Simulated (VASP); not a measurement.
# Be2C (Fm-3m) in VASP: single point with RPBE

Aim: the single point of Be2C with RPBE.

Program: VASP 6.6.1. These are calculated values, not measurements. Logs are shortened: lines on timing, memory, paths and dates and some standing lists are left out, and cuts for length are marked.

## (1) The cell of the first run

It takes space group Fm-3m (No. 225, cubic). Conventional cell: a = 4.330 Å, b = 4.330 Å, c = 4.330 Å, α = 90.00°, β = 90.00°, γ = 90.00°. Within 2.5 Å of Be (site symmetry -43m) lie 4 C at 1.87 Å and 6 Be at 2.17 Å. C (site symmetry m-3m) has 8 Be at 1.87 Å within 2.5 Å.

## (2) Single point, RPBE

INCAR reads:

```
ALGO = Normal
EDIFF = 1E-6
ENCUT = 600
GGA = RP
GGA_COMPAT = False
ISIF = 2
ISMEAR = 0
LASPH = True
LCHARG = False
LREAL = False
LWAVE = False
NBANDS = 11
NELM = 120
PREC = Accurate
SIGMA = 0.1
```

KPOINTS reads:

```
k-points
0
Gamma
  8 8 8
```

POSCAR reads:

```
Be2C
1.0
    0.0000000000      2.1650000000      2.1650000000
    2.1650000000      0.0000000000      2.1650000000
    2.1650000000      2.1650000000      0.0000000000
Be C
2 1
Direct
    0.2500000000      0.2500000000      0.2500000000
    0.7500000000      0.7500000000      0.7500000000
    0.0000000000      0.0000000000      0.0000000000
```

Potentials or basis: VASP PAW PBE potentials, release 64 (Be, C).

The run is started by

```console
> cat potpaw_PBE.64/Be/POTCAR potpaw_PBE.64/C/POTCAR > POTCAR
> mpirun -np 1 vasp_std > vasp.out
```

OUTCAR:

```text
EDIFF = 1E-6
   ENCUT = 600
   GGA = RP
   ISIF = 2
   ISMEAR = 0
   LASPH = True
   LREAL = False
   NELM = 120
   PREC = Accurate

 ion  position               nearest neighbor table
   1  0.250  0.250  0.250-   3 1.87   3 1.87   3 1.87   3 1.87   2 2.17   2 2.17   2 2.17   2 2.17
                             2 2.17   2 2.17
   2  0.750  0.750  0.750-   3 1.87   3 1.87   3 1.87   3 1.87   1 2.17   1 2.17   1 2.17   1 2.17
                             1 2.17   1 2.17
   3  0.000  0.000  0.000-   2 1.87   2 1.87   2 1.87   1 1.87   2 1.87   1 1.87   1 1.87   1 1.87

  LATTYP: Found a face centered cubic cell.
 ALAT       =     4.3300000000

  Lattice vectors:

 A1 = (   0.0000000000,   2.1650000000,   2.1650000000)
 A2 = (   2.1650000000,   0.0000000000,   2.1650000000)
 A3 = (   2.1650000000,   2.1650000000,   0.0000000000)

Analysis of symmetry for initial positions (statically):
=====================================================================
 Subroutine PRICEL returns:
 Original cell was already a primitive cell.

 Routine SETGRP: Setting up the symmetry group for a
 face centered cubic supercell.

 Subroutine GETGRP returns: Found 48 space group operations
 (whereof 48 operations were pure point group operations)
 out of a pool of 48 trial point group operations.

The static configuration has the point symmetry O_h .

Analysis of symmetry for dynamics (positions and initial velocities):
=====================================================================
 Subroutine PRICEL returns:
 Original cell was already a primitive cell.

 Routine SETGRP: Setting up the symmetry group for a
 face centered cubic supercell.

 Subroutine GETGRP returns: Found 48 space group operations
 (whereof 48 operations were pure point group operations)
 out of a pool of 48 trial point group operations.

The dynamic configuration has the point symmetry O_h .

 Subroutine INISYM returns: Found 48 space group operations
 (whereof 48 operations are pure point group operations),
 and found     1 'primitive' translations

----------------------------------------------------------------------------------------

                                     Primitive cell

  volume of cell :      20.2957

  direct lattice vectors                    reciprocal lattice vectors
     0.000000000  2.165000000  2.165000000    -0.230946882  0.230946882  0.230946882
     2.165000000  0.000000000  2.165000000     0.230946882 -0.230946882  0.230946882
[... 90 lines left out ...]
   NSW    =      0    number of steps for IOM
   IBRION =     -1    ionic relax: 0-MD 1-quasi-New 2-CG
   NFREE  =      0    steps in history (QN), initial steepest desc. (CG)
   ISIF   =      2    stress and relaxation
   ISYM   =      2    0-nonsym 1-usesym 2-fastsym
   POTIM  = 0.5000    time-step for ionic-motion
   TEBEG  =    0.0;   TEEND  =   0.0 temperature during run
   PSTRESS=    0.0 pullay stress
   NELECT =       8.0000    total number of electrons
   NUPDOWN=      -1.0000    fix difference up-down
   EMIN   =  10.00;   EMAX   =-10.00  energy-range for DOS
   EFERMI =   0.00;   METHOD = LEGACY
   ISMEAR =     0;   SIGMA  =   0.10  broadening in eV -4-tet -1-fermi 0-gaus
   EFERMI_NEDOS =   21; number of points for ismear=-14 and -15
   IALGO  =     38    algorithm
   IMIX   =      4    mixing-type and parameters
     AMIX     =   0.40;   BMIX     =  1.00
     AMIX_MAG =   1.60;   BMIX_MAG =  1.00
  volume/ion in A,a.u.               =       6.77        45.65
  Fermi-wavevector in a.u.,A,eV,Ry     =   1.200338  2.268310 19.603432  1.440812
  Thomas-Fermi vector in A             =   2.336177
   LORBIT       =      0    0 simple, 1 ext, 2 COOP (PROOUT), +10 PAW based schemes
   GGA     = RP    functional components
   LHFCALC =     F    Hartree Fock is set to
   AEXX    =    0.0000 exact exchange contribution
   IVDW    =     0    specifies the selected vdW correction
   LEPSILON=     F    determine dielectric tensor
   LRPA    =     F    only Hartree local field effects (RPA)
 non-spin polarized calculation
 Gauss-broadening in eV      SIGMA  =   0.10
  energy-cutoff  :      600.00
  volume of cell :       20.30
 maximum number of plane-waves:       700
   NGX = 13   NGY = 13   NGZ = 13

 number of electron       8.0000000 magnetization

 Free energy of the ion-electron system (eV)
  ---------------------------------------------------
  ext. energy  EPLUGINS =         0.00000000
  ---------------------------------------------------
  free energy    TOTEN  =       -16.44759562 eV

  energy without entropy =      -16.44759562  energy(sigma->0) =      -16.44759562

 E-fermi :   8.2785     XC(G=0): -11.4147

 val. band max:        7.8234032526   @ k =   0.0000   0.0000   0.0000
 cond. band min:       8.9642008384   @ k =   0.5000   0.5000   0.0000
 fundamental gap:      1.1407975858
 Fermi energy:         8.2784625200

 k-point     1 :       0.0000    0.0000    0.0000
  band No.  band energies     occupation
      1      -7.2730      2.00000
      2       7.8234      2.00000
      3       7.8234      2.00000
      4       7.8234      2.00000
      5      12.0107      0.00000
      6      12.0107      0.00000
      7      12.0107      0.00000
      8      14.5438      0.00000
      9      21.0592      0.00000
     10      21.0592      0.00000
     11      21.0592      0.00000
[... 309 lines left out ...]
 k-point    24 :      -0.3750    0.2500    0.1250
  band No.  band energies     occupation
      1      -3.9525      2.00000
      2      -0.2215      2.00000
      3       3.7018      2.00000
      4       4.4447      2.00000
      5      12.9888      0.00000
      6      14.4229      0.00000
      7      17.6299      0.00000
      8      18.4941      0.00000
      9      19.9508      0.00000
     10      21.5993      0.00000
     11      25.2986      0.00000

 [... further k-points ...]
[... 5 lines left out ...]
  --------------------------------------------------------------------------------------
  -------------------------------------------------------------------------------------
  Total        0.5151995      0.5151995      0.5151995      0.0000000      0.0000000      0.0000000
  in kB       40.6707613     40.6707613     40.6707613      0.0000000      0.0000000      0.0000000
  external PRESSURE =      40.6707613 kB  Pullay stress =       0.0000000 kB

 VOLUME and BASIS-vectors are now :
 -----------------------------------------------------------------------------
  energy-cutoff  :      600.00
  volume of cell :       20.30
      direct lattice vectors                 reciprocal lattice vectors
     0.000000000  2.165000000  2.165000000    -0.230946882  0.230946882  0.230946882
     2.165000000  0.000000000  2.165000000     0.230946882 -0.230946882  0.230946882
     2.165000000  2.165000000  0.000000000     0.230946882  0.230946882 -0.230946882

 POSITION                                       TOTAL-FORCE (eV/Angst)
 -----------------------------------------------------------------------------------
      1.08250      1.08250      1.08250        -0.000000     -0.000000      0.000000
      3.24750      3.24750      3.24750        -0.000000      0.000000     -0.000000
      0.00000      0.00000      0.00000         0.000000     -0.000000     -0.000000
 -----------------------------------------------------------------------------------
    total drift:                               -0.000000     -0.000000      0.000000

  FREE ENERGIE OF THE ION-ELECTRON SYSTEM (eV)
  ---------------------------------------------------
  free  energy   TOTEN  =       -16.4475956226 eV

  energy  without entropy=      -16.4475956226  energy(sigma->0) =      -16.44759562
```

Run time: 4.8 s. Hardware: 1 thread of Intel Xeon Platinum 8259CL at 2.50GHz (Skylake/Cascade Lake), shared host; peak memory 0.13 GiB.

Results:

* Free energy: -16.4476 eV
* Pressure: 4.1 GPa
* Band gap on the k mesh: 1.14 eV (least direct gap 4.19 eV)

Caveat: the cell stands under pressure; the PAW data sets were made with another functional, which shifts forces and pressure a little. A k mesh can miss the band edges.
